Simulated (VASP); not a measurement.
# Cs2GeSe3 (C2/m) in VASP: single point with PBEsol

Aim: the single point of Cs2GeSe3 with PBEsol.

Program: VASP 6.6.1. These are calculated values, not measurements. Logs are shortened: lines on timing, memory, paths and dates and some standing lists are left out, and cuts for length are marked.

## (1) The cell of the first run

Symmetry: C2/m, No. 12, monoclinic system. Conventional cell: a = 14.438 Å, b = 7.506 Å, c = 10.473 Å, α = 90.00°, β = 124.59°, γ = 90.00°. Within 4.7 Å of Cs (site symmetry m) lie 7 Se at 3.60 to 3.81 Å and 3 Ge at 4.26 to 4.35 Å and 2 Cs at 4.54 to 4.69 Å. Cs (site symmetry m) has 9 Se at 3.64 to 4.57 Å and 4 Ge at 4.50 to 4.63 Å and 6 Cs at 4.54 to 5.24 Å within 5.3 Å. Within 3.0 Å of Ge (site symmetry m) lie 4 Se at 2.30 to 2.45 Å. Se (site symmetry m) has 1 Ge at 2.30 Å within 3.0 Å. Within 3.0 Å of Se (site symmetry m) lie 1 Ge at 2.31 Å. Within 3.2 Å of Se (site symmetry 2) lie 2 Ge at 2.45 Å.

## (2) Single point, PBEsol

INCAR

```
  ALGO = Normal
  EDIFF = 1E-7
  ENCUT = 520
  GGA = PS
  ISIF = 2
  ISMEAR = 0
  LASPH = True
  LCHARG = False
  LREAL = False
  LWAVE = False
  NBANDS = 62
  NELM = 60
  PREC = Accurate
  SIGMA = 0.1
```

KPOINTS

```
k-points
0
Gamma
  4 4 2
```

POSCAR

```
Cs2GeSe3
1.0
    7.2189105134     -3.7528661000      0.0000000000
    7.2189105134      3.7528661000      0.0000000000
   -5.9453296048      0.0000000000      8.6224370650
Cs Ge Se
4 2 6
Direct
    0.4165969200      0.4165969200      0.1376474600
    0.5834030800      0.5834030800      0.8623525400
    0.1962694400      0.1962694400      0.3197856100
    0.8037305600      0.8037305600      0.6802143900
    0.8840064000      0.8840064000      0.3189264900
    0.1159936000      0.1159936000      0.6810735100
    0.8904818900      0.8904818900      0.1044398600
    0.1095181100      0.1095181100      0.8955601400
    0.7082938000      0.7082938000      0.2747411100
    0.2917062000      0.2917062000      0.7252588900
    0.7618412900      0.2381587100      0.5000000000
    0.2381587100      0.7618412900      0.5000000000
```

Potentials or basis: VASP PAW PBE potentials, release 64 (Cs_sv, Ge_d, Se).

Launch:

```
cat potpaw_PBE.64/Cs_sv/POTCAR potpaw_PBE.64/Ge_d/POTCAR potpaw_PBE.64/Se/POTCAR > POTCAR
mpirun -np 1 vasp_std > vasp.out
```

OUTCAR:

```text
EDIFF = 1E-7
   ENCUT = 520
   GGA = PS
   ISIF = 2
   ISMEAR = 0
   LASPH = True
   LREAL = False
   NELM = 60
   PREC = Accurate

 ion  position               nearest neighbor table
   1  0.417  0.417  0.138-
   2  0.583  0.583  0.862-
   3  0.196  0.196  0.320-
   4  0.804  0.804  0.680-
   5  0.884  0.884  0.319-   7 2.30   9 2.31  11 2.45  12 2.45
   6  0.116  0.116  0.681-   8 2.30  10 2.31  11 2.45  12 2.45
   7  0.890  0.890  0.104-   5 2.30
   8  0.110  0.110  0.896-   6 2.30
   9  0.708  0.708  0.275-   5 2.31
  10  0.292  0.292  0.725-   6 2.31
  11  0.762  0.238  0.500-   5 2.45   6 2.45
  12  0.238  0.762  0.500-   5 2.45   6 2.45

  LATTYP: Found a base centered monoclinic cell.
 ALAT       =    14.4378210268
 B/A-ratio  =     0.5198659954
 C/A-ratio  =     0.7254183310
 COS(beta)  =    -0.5676566852

  Lattice vectors:

 A1 = (   7.2189105134,  -3.7528661000,   0.0000000000)
 A2 = (   7.2189105134,   3.7528661000,   0.0000000000)
 A3 = (  -5.9453296048,   0.0000000000,   8.6224370650)

Analysis of symmetry for initial positions (statically):
=====================================================================
 Subroutine PRICEL returns:
 Original cell was already a primitive cell.

 Routine SETGRP: Setting up the symmetry group for a
 base centered monoclinic supercell.

 Subroutine GETGRP returns: Found  4 space group operations
 (whereof  4 operations were pure point group operations)
 out of a pool of  4 trial point group operations.

The static configuration has the point symmetry C_2h.

Analysis of symmetry for dynamics (positions and initial velocities):
=====================================================================
 Subroutine PRICEL returns:
 Original cell was already a primitive cell.

 Routine SETGRP: Setting up the symmetry group for a
 base centered monoclinic supercell.

 Subroutine GETGRP returns: Found  4 space group operations
 (whereof  4 operations were pure point group operations)
 out of a pool of  4 trial point group operations.

The dynamic configuration has the point symmetry C_2h.

 Subroutine INISYM returns: Found  4 space group operations
[... 112 lines left out ...]
   ISIF   =      2    stress and relaxation
   ISYM   =      2    0-nonsym 1-usesym 2-fastsym
   POTIM  = 0.5000    time-step for ionic-motion
   TEBEG  =    0.0;   TEEND  =   0.0 temperature during run
   PSTRESS=    0.0 pullay stress
   NELECT =     100.0000    total number of electrons
   NUPDOWN=      -1.0000    fix difference up-down
   EMIN   =  10.00;   EMAX   =-10.00  energy-range for DOS
   EFERMI =   0.00;   METHOD = LEGACY
   ISMEAR =     0;   SIGMA  =   0.10  broadening in eV -4-tet -1-fermi 0-gaus
   EFERMI_NEDOS =   21; number of points for ismear=-14 and -15
   IALGO  =     38    algorithm
   IMIX   =      4    mixing-type and parameters
     AMIX     =   0.40;   BMIX     =  1.00
     AMIX_MAG =   1.60;   BMIX_MAG =  1.00
  volume/ion in A,a.u.               =      38.93       262.73
  Fermi-wavevector in a.u.,A,eV,Ry     =   0.979287  1.850584 13.048024  0.959003
  Thomas-Fermi vector in A             =   2.110128
   LORBIT       =      0    0 simple, 1 ext, 2 COOP (PROOUT), +10 PAW based schemes
   GGA     = PS    functional components
   LHFCALC =     F    Hartree Fock is set to
   AEXX    =    0.0000 exact exchange contribution
   IVDW    =     0    specifies the selected vdW correction
   LEPSILON=     F    determine dielectric tensor
   LRPA    =     F    only Hartree local field effects (RPA)
 non-spin polarized calculation
 Gauss-broadening in eV      SIGMA  =   0.10
  energy-cutoff  :      520.00
  volume of cell :      467.19
 maximum number of plane-waves:     12594
 NGX is ok and might be reduce to    64
   NGX = 31   NGY = 31   NGZ = 39

 number of electron     100.0000000 magnetization

 number of electron      99.9999998 magnetization

 Free energy of the ion-electron system (eV)
  ---------------------------------------------------
  ext. energy  EPLUGINS =         0.00000000
  ---------------------------------------------------
  free energy    TOTEN  =       -47.40429632 eV

  energy without entropy =      -47.40429632  energy(sigma->0) =      -47.40429632

 E-fermi :   0.9916     XC(G=0):  -7.9239

 val. band max:        0.5710180255   @ k =   0.0000   0.0000   0.0000
 cond. band min:       2.2425362786   @ k =   0.5000   0.5000   0.5000
 fundamental gap:      1.6715182530
 Fermi energy:         0.9915811894

 k-point     1 :       0.0000    0.0000    0.0000
  band No.  band energies     occupation
      1     -23.8325      2.00000
      2     -23.8224      2.00000
      3     -23.8176      2.00000
      4     -23.8165      2.00000
      5     -23.7883      2.00000
      6     -23.7829      2.00000
[... 899 lines left out ...]
     61       5.8491      0.00000
     62       5.8604      0.00000

------------------------ aborting loop because EDIFF is reached ----------------------------------------

  FORCE on cell =-STRESS in cart. coord.  units (eV):
  Direction    XX          YY          ZZ          XY          YZ          ZX
  --------------------------------------------------------------------------------------
  -------------------------------------------------------------------------------------
  Total       -0.6970967     -1.7227925     -1.4694849      0.0000000      0.0000000     -0.3429144
  in kB       -2.3906105     -5.9081132     -5.0394247      0.0000000      0.0000000     -1.1759844
  external PRESSURE =      -4.4460495 kB  Pullay stress =       0.0000000 kB

 VOLUME and BASIS-vectors are now :
 -----------------------------------------------------------------------------
  energy-cutoff  :      520.00
  volume of cell :      467.19
      direct lattice vectors                 reciprocal lattice vectors
     7.218910513 -3.752866100  0.000000000     0.069262529 -0.133231505  0.047757793
     7.218910513  3.752866100  0.000000000     0.069262529  0.133231505  0.047757793
    -5.945329605  0.000000000  8.622437065     0.000000000  0.000000000  0.115976492

 POSITION                                       TOTAL-FORCE (eV/Angst)
 -----------------------------------------------------------------------------------
      5.19639      0.00000      1.18686        -0.003586      0.000000     -0.040153
      3.29610      0.00000      7.43558         0.003586      0.000000      0.040153
      0.93247      0.00000      2.75733        -0.037144      0.000000      0.006097
      7.56002      0.00000      5.86511         0.037144      0.000000     -0.006097
     10.86700      0.00000      2.74992         0.022271      0.000000      0.067015
     -2.37451      0.00000      5.87251        -0.022271      0.000000     -0.067015
     12.23569      0.00000      0.90053         0.061370      0.000000     -0.062635
     -3.74320      0.00000      7.72191        -0.061370      0.000000      0.062635
      8.59279      0.00000      2.36894        -0.127840      0.000000     -0.023659
     -0.10030      0.00000      6.25350         0.127840      0.000000      0.023659
      4.24625     -1.96531      4.31122        -0.000000      0.094269     -0.000000
      4.24625      1.96531      4.31122        -0.000000     -0.094269      0.000000
 -----------------------------------------------------------------------------------
    total drift:                                0.000000     -0.000000     -0.000000

  FREE ENERGIE OF THE ION-ELECTRON SYSTEM (eV)
  ---------------------------------------------------
  free  energy   TOTEN  =       -47.4042963197 eV

  energy  without entropy=      -47.4042963197  energy(sigma->0) =      -47.40429632
```

OSZICAR:

```text
N       E                     dE             d eps       ncg     rms          rms(c)
DAV:   1     0.102229954190E+04    0.10223E+04   -0.39593E+04  2140   0.186E+03
DAV:   2     0.131225095346E+03   -0.89107E+03   -0.85329E+03  2024   0.503E+02
DAV:   3    -0.382029669151E+02   -0.16943E+03   -0.16622E+03  1964   0.168E+02
DAV:   4    -0.490284331129E+02   -0.10825E+02   -0.10746E+02  2088   0.561E+01
DAV:   5    -0.493375349567E+02   -0.30910E+00   -0.30855E+00  2136   0.856E+00    0.839E+00
DAV:   6    -0.476263817565E+02    0.17112E+01   -0.29586E+00  2392   0.842E+00    0.522E+00
DAV:   7    -0.473910867014E+02    0.23530E+00   -0.18417E+00  2128   0.362E+00    0.175E+00
DAV:   8    -0.473947141347E+02   -0.36274E-02   -0.16010E-01  2280   0.215E+00    0.683E-01
DAV:   9    -0.474017547659E+02   -0.70406E-02   -0.33478E-02  2024   0.728E-01    0.257E-01
DAV:  10    -0.474024717488E+02   -0.71698E-03   -0.20378E-03  2368   0.204E-01    0.138E-01
DAV:  11    -0.474041498486E+02   -0.16781E-02   -0.21516E-03  1904   0.149E-01    0.459E-02
DAV:  12    -0.474042289486E+02   -0.79100E-04   -0.10286E-04  2088   0.411E-02    0.246E-02
DAV:  13    -0.474042906975E+02   -0.61749E-04   -0.11247E-04  1904   0.299E-02    0.793E-03
DAV:  14    -0.474042935169E+02   -0.28195E-05   -0.84840E-06  2264   0.134E-02    0.416E-03
DAV:  15    -0.474042960972E+02   -0.25803E-05   -0.39839E-06  1792   0.606E-03    0.134E-03
DAV:  16    -0.474042962341E+02   -0.13685E-06   -0.32241E-07  1768   0.235E-03    0.740E-04
DAV:  17    -0.474042963197E+02   -0.85643E-07   -0.13497E-07  1368   0.119E-03
   1 F= -.47404296E+02 E0= -.47404296E+02  d E =-.367550E-10
```

Wall time 20 min (1 thread of Intel Xeon (Emerald Rapids), shared host); peak memory 0.9 GiB.

What came out:

- Free energy: -47.4043 eV
- Pressure: -0.4 GPa
- Largest force: 0.130 eV/Å
- Band gap on the k mesh: 1.67 eV (least direct gap 1.78 eV)

Forces on the atoms (eV/Å):
```
Cs  -0.004  0.000 -0.040
Cs   0.004  0.000  0.040
Cs  -0.037  0.000  0.006
Cs   0.037  0.000 -0.006
Ge   0.022  0.000  0.067
Ge  -0.022  0.000 -0.067
Se   0.061  0.000 -0.063
Se  -0.061  0.000  0.063
Se  -0.128  0.000 -0.024
Se   0.128  0.000  0.024
Se   0.000  0.094  0.000
Se   0.000 -0.094  0.000
```

Levels at points of the mesh, in eV from the valence-band top:
```tsv
k point	band 48	band 49	band 50	band 51	band 52	band 53
(0.00, 0.00, 0.00)	-0.28	-0.27	0.00	1.81	1.89	3.29
(0.50, 0.00, 0.00)	-0.39	-0.27	-0.16	2.01	2.49	3.18
(0.50, 0.50, 0.00)	-0.28	-0.11	-0.09	1.96	2.32	2.97
(0.00, 0.00, 0.50)	-0.23	-0.17	-0.16	1.85	2.38	3.44
(0.50, 0.00, 0.50)	-0.32	-0.28	-0.18	1.97	2.74	3.16
(0.50, 0.50, 0.50)	-0.25	-0.12	-0.10	1.67	2.35	3.08
```

Caveat: the PAW data sets were made with another functional, which shifts forces and pressure a little; spin-orbit coupling is left out, which moves the levels of the heavy elements.
